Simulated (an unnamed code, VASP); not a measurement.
**Cross-check of Sc (hcp) between VASP and the unnamed code**

One calculation is typed for both programs; each brings its own data sets. How far apart do they land? The cell is taken from a series of runs on this material, whose earlier steps may have relaxed, scaled, displaced or heated it; both programs get it as it stands.

Method: plane waves, with VASP 6.6.1 beside it; HSE06, in the unnamed code.

## Step 1: The structure

The structure is hexagonal, space group P6_3/mmc (No. 194). The conventional cell has a = 3.277 Å, b = 3.277 Å, c = 5.085 Å, α = 90.00°, β = 90.00°, γ = 120.00°. Nearest to Sc lie 12 Sc at 3.17 to 3.28 Å.

Coordinates:

```cif
data_structure
_symmetry_space_group_name_H-M 'P6_3/mmc'
_symmetry_Int_Tables_number 194
_cell_length_a 3.2773
_cell_length_b 3.2773
_cell_length_c 5.0848
_cell_angle_alpha 90.000
_cell_angle_beta 90.000
_cell_angle_gamma 120.000
_cell_volume 47.30
loop_
_atom_site_label
_atom_site_type_symbol
_atom_site_symmetry_multiplicity
_atom_site_Wyckoff_symbol
_atom_site_fract_x
_atom_site_fract_y
_atom_site_fract_z
_atom_site_occupancy
Sc1 Sc 2 c 0.33333 0.66667 0.25000 1
```

## Step 2: VASP: single point, HSE06

With cell and atoms fixed, the geometry can't cause a difference; cores, projectors, grids and the points listed under the comparison can.

Lines of VASP's logs that name or quote its potential files are left out.

The run reads the wave functions of an earlier VASP run, which isn't shown here.

Input file INCAR:

```
SYSTEM = Sc
PREC = Accurate
ENCUT = 400
EDIFF = 1E-06
NELM = 100
ISMEAR = -1
SIGMA = 0.05
LREAL = .FALSE.
ALGO = Normal
LHFCALC = .TRUE.
AEXX = 0.25
GGA = PE
HFSCREEN = 0.208
LASPH = .TRUE.
NBANDS = 17
PRECFOCK = Fast
LORBIT = 11
LWAVE = .FALSE.
LCHARG = .FALSE.
KPAR = 8
ISIF = 2
```

Input file POSCAR:

```
Sc
1.0
    3.2773326659      0.0000000000      0.0000000000
   -1.6386663329      2.8382533453      0.0000000000
    0.0000000000      0.0000000000      5.0847586793
Sc
2
Direct
    0.3333333333      0.6666666667      0.2500000000
    0.6666666667      0.3333333333      0.7500000000
```

Input file KPOINTS:

```
Automatic mesh
0
Gamma
8 8 5
0 0 0
```

PAW data sets: Sc_sv (PBE family, release 64).

The run is started by

```bash
mpirun -np 8 vasp_std
```

Numbers of over 12 decimals in the logs are rounded to 6 here.

The log of the run:

```text
[banner, memory and clock lines left out]
running    8 mpi-ranks, on    1 nodes
 distrk:  each k-point on    1 cores,    8 groups
 distr:  one band on    1 cores,    1 groups

 POSCAR found type information on POSCAR Sc
 POSCAR found :  1 types and       2 ions
|                                                                             |
|           W    W    AA    RRRRR   N    N  II  N    N   GGGG   !!!           |
|           W    W   A  A   R    R  NN   N  II  NN   N  G    G  !!!           |
|           W    W  A    A  R    R  N N  N  II  N N  N  G       !!!           |
|           W WW W  AAAAAA  RRRRR   N  N N  II  N  N N  G  GGG   !            |
|           WW  WW  A    A  R   R   N   NN  II  N   NN  G    G                |
|           W    W  A    A  R    R  N    N  II  N    N   GGGG   !!!           |
|                                                                             |
|     For optimal performance we recommend to set                             |
|       NCORE = 2 up to number-of-cores-per-socket                            |
|     NCORE specifies how many cores store one orbital (NPAR=cpu/NCORE).      |
|     This setting can greatly improve the performance of VASP for DFT.       |
|     The default, NCORE=1 might be grossly inefficient on modern             |
|     multi-core architectures or massively parallel machines. Do your        |
|     Unfortunately you need to use the default for GW and RPA                |
|     calculations (for HF NCORE is supported but not extensively tested      |
|     yet).                                                                   |
|                                                                             |

 LDA part: xc-table for (Slater+PW92), standard interpolation
 found WAVECAR, reading the header
 POSCAR, INCAR and KPOINTS ok, starting setup
 FFT: planning ... GRIDC
 FFT: planning ... GRID_SOFT
 FFT: planning ... GRID
 reading WAVECAR
 the WAVECAR file was read successfully
 initial charge from wavefunction
 entering main loop
       N       E                     dE             d eps       ncg     rms          rms(c)
DAV:   1    -0.148344490725E+02   -0.14834E+02   -0.18797E+00  1270   0.115E+01    0.206E+00
DAV:   2    -0.148334999823E+02    0.94909E-03   -0.64379E-02  1336   0.287E+00    0.110E+00
DAV:   3    -0.148180901896E+02    0.15410E-01   -0.29126E-02  1312   0.221E+00    0.462E-01
DAV:   4    -0.148158315325E+02    0.22587E-02   -0.81587E-03  1317   0.988E-01    0.205E-01
DAV:   5    -0.148155287178E+02    0.30281E-03   -0.13538E-03  1589   0.332E-01    0.108E-01
DAV:   6    -0.148154291229E+02    0.99595E-04   -0.20137E-04  1693   0.103E-01    0.614E-02
DAV:   7    -0.148153962729E+02    0.32850E-04   -0.41194E-05  1708   0.558E-02    0.355E-02
DAV:   8    -0.148153874359E+02    0.88370E-05   -0.10685E-05  1676   0.313E-02    0.209E-02
DAV:   9    -0.148153857364E+02    0.16996E-05   -0.25722E-06   998   0.171E-02    0.126E-02
DAV:  10    -0.148153857782E+02   -0.41847E-07   -0.11746E-06   798   0.148E-02
   1 F= -.14815386E+02 E0= -.14800981E+02  d E =-.288088E-01
```

Parts of OUTCAR (step 2):

```text
ion  position               nearest neighbor table
   1  0.333  0.667  0.250-   2 3.17   2 3.17   2 3.17   2 3.17   2 3.17   2 3.17
   2  0.667  0.333  0.750-   1 3.17   1 3.17   1 3.17   1 3.17   1 3.17   1 3.17

  LATTYP: Found a hexagonal cell.
 ALAT       =     3.2773326659
 C/A-ratio  =     1.5514929968

 Subroutine GETGRP returns: Found 24 space group operations
 (whereof 12 operations were pure point group operations)

The static configuration has the point symmetry D_3d.
 The point group associated with its full space group is D_6h.

 Found     30 irreducible k-points:

   k-points           NKPTS =     30   k-points in BZ     NKDIM =    320   number of bands    NBANDS=     17

   dimension x,y,z NGX =    24 NGY =   24 NGZ =   36
   dimension x,y,z NGXF=    48 NGYF=   48 NGZF=   72

   ENCUT  =  400.0 eV  29.40 Ry    5.42 a.u.   5.34  5.34  8.29*2*pi/ulx,y,z

   NELECT =      22.0000    total number of electrons

 k-points in reciprocal lattice and weights: Automatic mesh
   0.00000000  0.00000000  0.00000000       0.003
   0.12500000  0.00000000  0.00000000       0.019
   0.25000000  0.00000000  0.00000000       0.019
   0.37500000  0.00000000  0.00000000       0.019
   0.50000000  0.00000000  0.00000000       0.009
   0.12500000  0.12500000  0.00000000       0.019
   0.25000000  0.12500000  0.00000000       0.038
   0.37500000  0.12500000  0.00000000       0.038
   0.25000000  0.25000000  0.00000000       0.019
[...]
0.25000000  0.25000000  0.40000000       0.038
   0.37500000  0.25000000  0.40000000       0.038

  exchange ACFDT corr.  =         0.00000000  see jH, gK, PRB 81, 115126

 average (electrostatic) potential at core
       1 -41.9952       2 -41.9952

 E-fermi :   4.0340

 k-point     1 :       0.0000    0.0000    0.0000
  band No.  band energies     occupation
    ...
      6     -26.5302      2.00000
      7     -26.5302      2.00000
      8     -26.4967      2.00000
      9      -2.3361      2.00000
     10       2.0519      2.00000
     11       4.4912      0.00021
     12       6.4005      0.00000
     13       6.4005      0.00000
     14       6.7496      0.00000
     15       6.9473      0.00000
    ...

 k-point     2 :       0.1250    0.0000    0.0000
  band No.  band energies     occupation
    ...
      6     -26.5790      2.00000
      7     -26.5353      2.00000
      8     -26.5081      2.00000
      9      -1.9403      2.00000
     10       2.3655      2.00000
     11       4.2235      0.04427
     12       5.7816      0.00000
     13       6.6721      0.00000
     14       6.6737      0.00000
     15       6.9610      0.00000
    ...

 k-point     3 :       0.2500    0.0000    0.0000
  band No.  band energies     occupation
    ...
      7     -26.5496      2.00000
      8     -26.5422      2.00000
      9      -0.8379      2.00000
     10       3.0377      2.00000
     11       3.7106      1.99690
     12       4.7881      0.00000
     13       6.2389      0.00000
     14       6.4477      0.00000
     15       6.5595      0.00000
     16       7.4371      0.00000
    ...

  Total        1.2030215      1.2030215      1.4198046      0.0000000      0.0000000      0.0000000
  in kB       40.7513428     40.7513428     48.0946914      0.0000000      0.0000000      0.0000000
  external PRESSURE =      43.1991257 kB  Pullay stress =       0.0000000 kB

  energy-cutoff  :      400.00
  volume of cell :       47.30
      direct lattice vectors                 reciprocal lattice vectors
     3.277332666  0.000000000  0.000000000     0.305126181  0.176164683  0.000000000
    -1.638666333  2.838253345  0.000000000     0.000000000  0.352329365  0.000000000
     0.000000000  0.000000000  5.084758679     0.000000000  0.000000000  0.196666167

 POSITION                                       TOTAL-FORCE (eV/Angst)
 -----------------------------------------------------------------------------------
     -0.00000      1.89217      1.27119        -0.000000     -0.000000      0.000000
      1.63867      0.94608      3.81357         0.000000      0.000000     -0.000000
 -----------------------------------------------------------------------------------
    total drift:                               -0.000000      0.000000      0.000000

  FREE ENERGIE OF THE ION-ELECTRON SYSTEM (eV)
  ---------------------------------------------------
  free  energy   TOTEN  =       -14.8153857782 eV

  energy  without entropy=      -14.7865769601  energy(sigma->0) =      -14.80098137

 total charge
# of ion       s       p       d       tot
------------------------------------------
    1        2.284   6.142   0.915   9.342
    2        2.284   6.142   0.915   9.342
--------------------------------------------------
tot          4.569  12.285   1.830  18.683

[... 3 further parts left out ...]
```

The k-mesh is coarse for a metal.

The run ends at a pressure of 4.32 GPa.

(Part 1 of 2 ends here.)

[Lines on the potential files, build, host, timing and source positions are cut from VASP's logs without a mark.]

[Logs are printed without paths, hosts, clocks, repeated set-up lines and the standing remarks that a program may print on its own settings, such as how far it seeks lower states.]

[Hosts, paths, dates, database ids (printed as entryN), source tags and the programs' standing remarks are cut or masked in the printed files.]

[VASP runs that did not converge can be left out without a line of their own.]
